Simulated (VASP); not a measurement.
# BeCo (Pm-3m) in VASP: further runs, part 2 of 2

VASP 6.6.1. The steps go on from the part before.

**4. Single point, PBEsol, collinear spin, twin_end start**

Contents of INCAR:

```
PREC = Accurate ; ENCUT = 520
EDIFF = 1E-7 ; ISMEAR = 1
SIGMA = 0.1 ; LREAL = False
LASPH = True ; NELM = 150
ALGO = Normal ; ISIF = 2
LWAVE = False ; LCHARG = True
ISPIN = 2 ; MAGMOM = -0.02 1.31
LORBIT = 11 ; NUPDOWN = 1.2
LMAXMIX = 4 ; GGA = PS
LELF = True ; LVHAR = True
NBANDS = 16
```

Contents of KPOINTS:

```
regular mesh
0
Gamma
  9 9 9
```

Contents of POSCAR:

```
BeCo
1.0
    2.6060000000      0.0000000000      0.0000000000
    0.0000000000      2.6060000000      0.0000000000
    0.0000000000      0.0000000000      2.6060000000
Be Co
1 1
Direct
    0.0000000000      0.0000000000      0.0000000000
    0.5000000000      0.5000000000      0.5000000000
```

Potentials or basis: VASP PAW PBE potentials, release 64 (Be, Co).

On the command line:

```bash
$ cat potpaw_PBE.64/Be/POTCAR potpaw_PBE.64/Co/POTCAR > POTCAR
$ mpirun -np 1 vasp_std > vasp.out
```

OUTCAR:

```text
PREC = Accurate
   ENCUT = 520
   EDIFF = 1E-7
   ISMEAR = 1
   LREAL = False
   LASPH = True
   NELM = 150
   ISIF = 2
   ISPIN = 2
   LORBIT = 11
   NUPDOWN = 1.2
   GGA = PS

 ion  position               nearest neighbor table
   1  0.000  0.000  0.000-   2 2.26   2 2.26   2 2.26   2 2.26   2 2.26   2 2.26   2 2.26   2 2.26

   2  0.500  0.500  0.500-   1 2.26   1 2.26   1 2.26   1 2.26   1 2.26   1 2.26   1 2.26   1 2.26

  LATTYP: Found a simple cubic cell.
 ALAT       =     2.6060000000

  Lattice vectors:

 A1 = (   2.6060000000,   0.0000000000,   0.0000000000)
 A2 = (   0.0000000000,   2.6060000000,   0.0000000000)
 A3 = (   0.0000000000,   0.0000000000,   2.6060000000)

Analysis of symmetry for initial positions (statically):
=====================================================================
 Subroutine PRICEL returns:
 Original cell was already a primitive cell.

 Routine SETGRP: Setting up the symmetry group for a
 simple cubic supercell.

 Subroutine GETGRP returns: Found 48 space group operations
 (whereof 48 operations were pure point group operations)
 out of a pool of 48 trial point group operations.

The static configuration has the point symmetry O_h .

Analysis of symmetry for dynamics (positions and initial velocities):
=====================================================================
 Subroutine PRICEL returns:
 Original cell was already a primitive cell.

 Routine SETGRP: Setting up the symmetry group for a
 simple cubic supercell.

 Subroutine GETGRP returns: Found 48 space group operations
 (whereof 48 operations were pure point group operations)
 out of a pool of 48 trial point group operations.

The dynamic configuration has the point symmetry O_h .

Analysis of structural, dynamic, and magnetic symmetry:
=====================================================================
 Subroutine PRICEL returns:
 Original cell was already a primitive cell.

 Routine SETGRP: Setting up the symmetry group for a
 simple cubic supercell.

 Subroutine GETGRP returns: Found 48 space group operations
 (whereof 48 operations were pure point group operations)
 out of a pool of 48 trial point group operations.

The overall configuration has the point symmetry O_h .

 Subroutine INISYM returns: Found 48 space group operations
 (whereof 48 operations are pure point group operations),
 and found     1 'primitive' translations

----------------------------------------------------------------------------------------

                                     Primitive cell

  volume of cell :      17.6980

  direct lattice vectors                    reciprocal lattice vectors
     2.606000000  0.000000000  0.000000000     0.383729854  0.000000000  0.000000000
     0.000000000  2.606000000  0.000000000     0.000000000  0.383729854  0.000000000
     0.000000000  0.000000000  2.606000000     0.000000000  0.000000000  0.383729854

  length of vectors
     2.606000000  2.606000000  2.606000000     0.383729854  0.383729854  0.383729854

  position of ions in fractional coordinates (direct lattice)
     0.000000000  0.000000000  0.000000000
     0.500000000  0.500000000  0.500000000

  ion indices of the primitive-cell ions
   primitive index   ion index
                 1           1
                 2           2

[... 62 lines left out ...]
   PREC   = accura    normal or accurate (medium, high low for compatibility)
   ISTART =      0    job   : 0-new  1-cont  2-samecut
   ICHARG =      2    charge: 1-file 2-atom 10-const
   ISPIN  =      2    spin polarized calculation?
   LNONCOLLINEAR =      F non collinear calculations
   LSORBIT =      F    spin-orbit coupling
   LASPH  =      T    aspherical Exc in radial PAW
   ENCUT  =  520.0 eV  38.22 Ry    6.18 a.u.   4.85  4.85  4.85*2*pi/ulx,y,z
   NELM   =    150;   NELMIN=  2; NELMDL= -5     # of ELM steps
   EDIFF  = 0.1E-06   stopping-criterion for ELM
   LREAL  =      F    real-space projection
   EDIFFG = 0.1E-05   stopping-criterion for IOM
   NSW    =      0    number of steps for IOM
   IBRION =     -1    ionic relax: 0-MD 1-quasi-New 2-CG
   NFREE  =      0    steps in history (QN), initial steepest desc. (CG)
   ISIF   =      2    stress and relaxation
   ISYM   =      2    0-nonsym 1-usesym 2-fastsym
   POTIM  = 0.5000    time-step for ionic-motion
   TEBEG  =    0.0;   TEEND  =   0.0 temperature during run
   PSTRESS=    0.0 pullay stress
   NELECT =      11.0000    total number of electrons
   NUPDOWN=       1.2000    fix difference up-down
   EMIN   =  10.00;   EMAX   =-10.00  energy-range for DOS
   EFERMI =   0.00;   METHOD = LEGACY
   ISMEAR =     1;   SIGMA  =   0.10  broadening in eV -4-tet -1-fermi 0-gaus
   EFERMI_NEDOS =   21; number of points for ismear=-14 and -15
   IALGO  =     38    algorithm
   IMIX   =      4    mixing-type and parameters
     AMIX     =   0.40;   BMIX     =  1.00
     AMIX_MAG =   1.60;   BMIX_MAG =  1.00
  volume/ion in A,a.u.               =       8.85        59.72
  Fermi-wavevector in a.u.,A,eV,Ry     =   1.397112  2.640159 26.557522  1.951923
  Thomas-Fermi vector in A             =   2.520400
   LORBIT       =     11    0 simple, 1 ext, 2 COOP (PROOUT), +10 PAW based schemes
   GGA     = PS    functional components
   LHFCALC =     F    Hartree Fock is set to
   AEXX    =    0.0000 exact exchange contribution
   IVDW    =     0    specifies the selected vdW correction
   LEPSILON=     F    determine dielectric tensor
   LRPA    =     F    only Hartree local field effects (RPA)
 spin polarized calculation
 Methfessel and Paxton  Order N= 1 SIGMA  =   0.10
  energy-cutoff  :      520.00
  volume of cell :       17.70
 maximum number of plane-waves:       488
 NGX is ok and might be reduce to    20
   NGX =  9   NGY =  9   NGZ =  9

 number of electron      10.9999999 magnetization       1.1999982

 Free energy of the ion-electron system (eV)
  ---------------------------------------------------
  ext. energy  EPLUGINS =         0.00000000
  ---------------------------------------------------
  free energy    TOTEN  =       -12.13657132 eV

  energy without entropy =      -12.13517011  energy(sigma->0) =      -12.13610425

 E-fermi :   8.6802     XC(G=0): -12.6061

 val. band max:        9.5737305123   @ k =   0.4444   0.1111   0.1111
 cond. band min:       8.6984876937   @ k =   0.3333   0.3333   0.2222
 fundamental gap:     -0.8752428186
 Fermi energy:         9.6084786300

 spin component 1

 k-point     1 :       0.0000    0.0000    0.0000
  band No.  band energies     occupation
      1      -0.9026      1.00000
      2       5.4401      1.00000
      3       5.4401      1.00000
      4       7.9006      1.00000
      5       7.9006      1.00000
      6       7.9006      1.00000
[... 435 lines left out ...]
      5       7.4807      1.00000
      6       8.0404      1.00000
[... 8 lines left out ...]
     15      36.4903      0.00000
     16      37.5941      0.00000

 [... further k-points ...]

 spin component 2

 k-point     1 :       0.0000    0.0000    0.0000
  band No.  band energies     occupation
      1      -0.7934      1.00000
      2       6.4406      1.00000
      3       6.4406      1.00000
      4       9.1239     -0.00000
      5       9.1239     -0.00000
      6       9.1239     -0.00000
[... 435 lines left out ...]
      5       8.6089      0.96422
      6       8.8983     -0.00427
[... 8 lines left out ...]
     15      36.6759      0.00000
     16      37.9158      0.00000

 [... further k-points ...]
[... 5 lines left out ...]
  --------------------------------------------------------------------------------------
  -------------------------------------------------------------------------------------
  Total       -0.2790542     -0.2790542     -0.2790542      0.0000000     -0.0000000      0.0000000
  in kB      -25.2624758    -25.2624758    -25.2624758      0.0000000     -0.0000000      0.0000000
  external PRESSURE =     -25.2624758 kB  Pullay stress =       0.0000000 kB

 VOLUME and BASIS-vectors are now :
 -----------------------------------------------------------------------------
  energy-cutoff  :      520.00
  volume of cell :       17.70
      direct lattice vectors                 reciprocal lattice vectors
     2.606000000  0.000000000  0.000000000     0.383729854  0.000000000  0.000000000
     0.000000000  2.606000000  0.000000000     0.000000000  0.383729854  0.000000000
     0.000000000  0.000000000  2.606000000     0.000000000  0.000000000  0.383729854

 POSITION                                       TOTAL-FORCE (eV/Angst)
 -----------------------------------------------------------------------------------
      0.00000      0.00000      0.00000         0.000000      0.000000      0.000000
      1.30300      1.30300      1.30300         0.000000      0.000000      0.000000
 -----------------------------------------------------------------------------------
    total drift:                               -0.000000      0.000000     -0.000000

  FREE ENERGIE OF THE ION-ELECTRON SYSTEM (eV)
  ---------------------------------------------------
  free  energy   TOTEN  =       -12.1365713209 eV

  energy  without entropy=      -12.1351701101  energy(sigma->0) =      -12.13610425

 total charge

# of ion       s       p       d       tot
------------------------------------------
    1        0.451   0.731   0.000   1.183
    2        0.487   0.580   7.367   8.434
--------------------------------------------------
tot          0.939   1.311   7.367   9.617

 magnetization (x)

# of ion       s       p       d       tot
------------------------------------------
    1       -0.010  -0.016   0.000  -0.026
    2        0.014   0.024   1.172   1.209
--------------------------------------------------
tot          0.003   0.008   1.172   1.183
```

Wall time 9.4 s (1 thread of Intel Xeon 6975P-C (Granite Rapids), shared host); peak memory 0.13 GiB.

What came out:

```yaml
Free_energy: -12.1366 eV
Pressure: -2.5 GPa
Net_moment: 1.20 μB per cell
Site_moments: Be -0.03; Co +1.21 μB
Valence_electrons_inside_the_program's_atomic_spheres: Be 1.18; Co 8.43
```

Caveat: the PAW data sets were made with another functional, which shifts forces and pressure a little; the total moment is fixed, so each spin has its own Fermi level.

**5. Single point, PBEsol, collinear spin, twin_end start**

Contents of INCAR:

```
SYSTEM = BeCo
ALGO = Normal
EDIFF = 1E-7
ENCUT = 520
GGA = PS
ISIF = 2
ISMEAR = 1
ISPIN = 2
LASPH = .TRUE.
LCHARG = .FALSE.
LMAXMIX = 4
LORBIT = 11
LREAL = .FALSE.
LWAVE = .FALSE.
MAGMOM = 0.02 1.84
NBANDS = 16
NELM = 150
NUPDOWN = 1.8
PREC = Accurate
SIGMA = 0.1
```

Contents of KPOINTS:

```
k-points
0
G
  9 9 9
  0 0 0
```

POSCAR is that of step 4.

Potentials or basis: VASP PAW PBE potentials, release 64 (Be, Co).

On the command line:

```bash
$ cat potpaw_PBE.64/Be/POTCAR potpaw_PBE.64/Co/POTCAR > POTCAR
$ mpirun -np 1 vasp_std > vasp.out
```

OUTCAR:

```text
SYSTEM = BeCo
   EDIFF = 1E-7
   ENCUT = 520
   GGA = PS
   ISIF = 2
   ISMEAR = 1
   ISPIN = 2
   LASPH = .TRUE.
   LORBIT = 11
   LREAL = .FALSE.
   NELM = 150
   NUPDOWN = 1.8
   PREC = Accurate

 ion  position               nearest neighbor table
   1  0.000  0.000  0.000-   2 2.26   2 2.26   2 2.26   2 2.26   2 2.26   2 2.26   2 2.26   2 2.26

   2  0.500  0.500  0.500-   1 2.26   1 2.26   1 2.26   1 2.26   1 2.26   1 2.26   1 2.26   1 2.26

  LATTYP: Found a simple cubic cell.
 ALAT       =     2.6060000000

  Lattice vectors:

 A1 = (   2.6060000000,   0.0000000000,   0.0000000000)
 A2 = (   0.0000000000,   2.6060000000,   0.0000000000)
 A3 = (   0.0000000000,   0.0000000000,   2.6060000000)

Analysis of symmetry for initial positions (statically):
=====================================================================
 Subroutine PRICEL returns:
 Original cell was already a primitive cell.

 Routine SETGRP: Setting up the symmetry group for a
 simple cubic supercell.

 Subroutine GETGRP returns: Found 48 space group operations
 (whereof 48 operations were pure point group operations)
 out of a pool of 48 trial point group operations.

The static configuration has the point symmetry O_h .

Analysis of symmetry for dynamics (positions and initial velocities):
=====================================================================
 Subroutine PRICEL returns:
 Original cell was already a primitive cell.

 Routine SETGRP: Setting up the symmetry group for a
 simple cubic supercell.

 Subroutine GETGRP returns: Found 48 space group operations
 (whereof 48 operations were pure point group operations)
 out of a pool of 48 trial point group operations.

The dynamic configuration has the point symmetry O_h .

Analysis of structural, dynamic, and magnetic symmetry:
=====================================================================
 Subroutine PRICEL returns:
 Original cell was already a primitive cell.

 Routine SETGRP: Setting up the symmetry group for a
 simple cubic supercell.

[... 147 lines left out ...]
  ext. energy  EPLUGINS =         0.00000000
  ---------------------------------------------------
  free energy    TOTEN  =       -11.78569711 eV

  energy without entropy =      -11.78314096  energy(sigma->0) =      -11.78484506

 E-fermi :   8.6411     XC(G=0): -12.6135

 val. band max:       10.2831300660   @ k =   0.4444   0.3333   0.2222
 cond. band min:       8.6585618693   @ k =   0.2222   0.2222   0.1111
 fundamental gap:     -1.6245681967
 Fermi energy:        10.3092356121

 spin component 1

 k-point     1 :       0.0000    0.0000    0.0000
  band No.  band energies     occupation
      1      -0.9809      1.00000
      2       5.0913      1.00000
      3       5.0913      1.00000
      4       7.4645      1.00000
      5       7.4645      1.00000
      6       7.4645      1.00000
[... 435 lines left out ...]
      5       7.0817      1.00000
      6       7.7469      1.00000
[... 8 lines left out ...]
     15      36.3901      0.00000
     16      37.4524      0.00000

 [... further k-points ...]

 spin component 2

 k-point     1 :       0.0000    0.0000    0.0000
  band No.  band energies     occupation
      1      -0.6981      1.00000
      2       6.5177      1.00000
      3       6.5177      1.00000
      4       9.1878     -0.00000
      5       9.1878     -0.00000
      6       9.1878     -0.00000
[... 435 lines left out ...]
      5       8.6777      0.21255
      6       8.9735     -0.00001
[... 8 lines left out ...]
     15      36.7734      0.00000
     16      38.0033      0.00000

 [... further k-points ...]
[... 5 lines left out ...]
  --------------------------------------------------------------------------------------
  -------------------------------------------------------------------------------------
  Total        0.5172991      0.5172991      0.5172991      0.0000000     -0.0000000      0.0000000
  in kB       46.8305308     46.8305308     46.8305308      0.0000000     -0.0000000      0.0000000
  external PRESSURE =      46.8305308 kB  Pullay stress =       0.0000000 kB

 VOLUME and BASIS-vectors are now :
 -----------------------------------------------------------------------------
  energy-cutoff  :      520.00
  volume of cell :       17.70
      direct lattice vectors                 reciprocal lattice vectors
     2.606000000  0.000000000  0.000000000     0.383729854  0.000000000  0.000000000
     0.000000000  2.606000000  0.000000000     0.000000000  0.383729854  0.000000000
     0.000000000  0.000000000  2.606000000     0.000000000  0.000000000  0.383729854

 POSITION                                       TOTAL-FORCE (eV/Angst)
 -----------------------------------------------------------------------------------
      0.00000      0.00000      0.00000         0.000000      0.000000      0.000000
      1.30300      1.30300      1.30300         0.000000      0.000000      0.000000
 -----------------------------------------------------------------------------------
    total drift:                               -0.000000      0.000000     -0.000000

  FREE ENERGIE OF THE ION-ELECTRON SYSTEM (eV)
  ---------------------------------------------------
  free  energy   TOTEN  =       -11.7856971128 eV

  energy  without entropy=      -11.7831409568  energy(sigma->0) =      -11.78484506

 total charge

# of ion       s       p       d       tot
------------------------------------------
    1        0.449   0.751   0.000   1.201
    2        0.500   0.610   7.296   8.405
--------------------------------------------------
tot          0.949   1.361   7.296   9.606

 magnetization (x)

# of ion       s       p       d       tot
------------------------------------------
    1       -0.009   0.022   0.000   0.013
    2        0.029   0.070   1.626   1.725
--------------------------------------------------
tot          0.020   0.092   1.626   1.738
```

stdout:

```text
POSCAR found type information on POSCAR BeCo
 POSCAR found :  2 types and       2 ions
 scaLAPACK will be used
 -----------------------------------------------------------------------------
|                                                                             |
|                                                                             |
|     You enforced a specific xc type in the INCAR file but a different       |
|     I HOPE YOU KNOW WHAT YOU ARE DOING!                                     |
|                                                                             |
 -----------------------------------------------------------------------------

 LDA part: xc-table for (Slater+PW92), standard interpolation
 POSCAR, INCAR and KPOINTS ok, starting setup
 FFT: planning ... GRIDC
 FFT: planning ... GRID_SOFT
 FFT: planning ... GRID
 WAVECAR not read
 entering main loop
```

It took 8.8 s on 1 thread of Intel Xeon 6975P-C (Granite Rapids), shared host; peak memory 0.14 GiB.

What came out:

```
Free energy                                           : -11.7857 eV
Pressure                                              : 4.7 GPa
Net moment                                            : 1.80 μB per cell
Site moments                                          : Be +0.01; Co +1.73 μB
Valence electrons inside the program's atomic spheres : Be 1.20; Co 8.40
```

Caveat: the PAW data sets were made with another functional, which shifts forces and pressure a little; the total moment is fixed, so each spin has its own Fermi level.

**6. The runs side by side**

```csv
spin,fixed moment (μB),pressure (GPa),moment (μB)
"collinear, zero start",0.0,-9.3,0.00
"collinear, twin_end start",0.6,-8.1,0.60
"collinear, twin_end start",1.2,-2.5,1.20
"collinear, twin_end start",1.8,4.7,1.80
```

Alike in all rows: task single point; level PBEsol; potentials or basis VASP PAW PBE potentials, release 64 (Be, Co); cell as given; k mesh 9 × 9 × 9; cutoff (eV) 520; smearing methfessel-paxton 0.1 eV.

Caveats: the PAW data sets were made with another functional, which shifts forces and pressure a little; the total moment is fixed, so each spin has its own Fermi level.

Absolute energies hang on the potentials; compare differences alone.
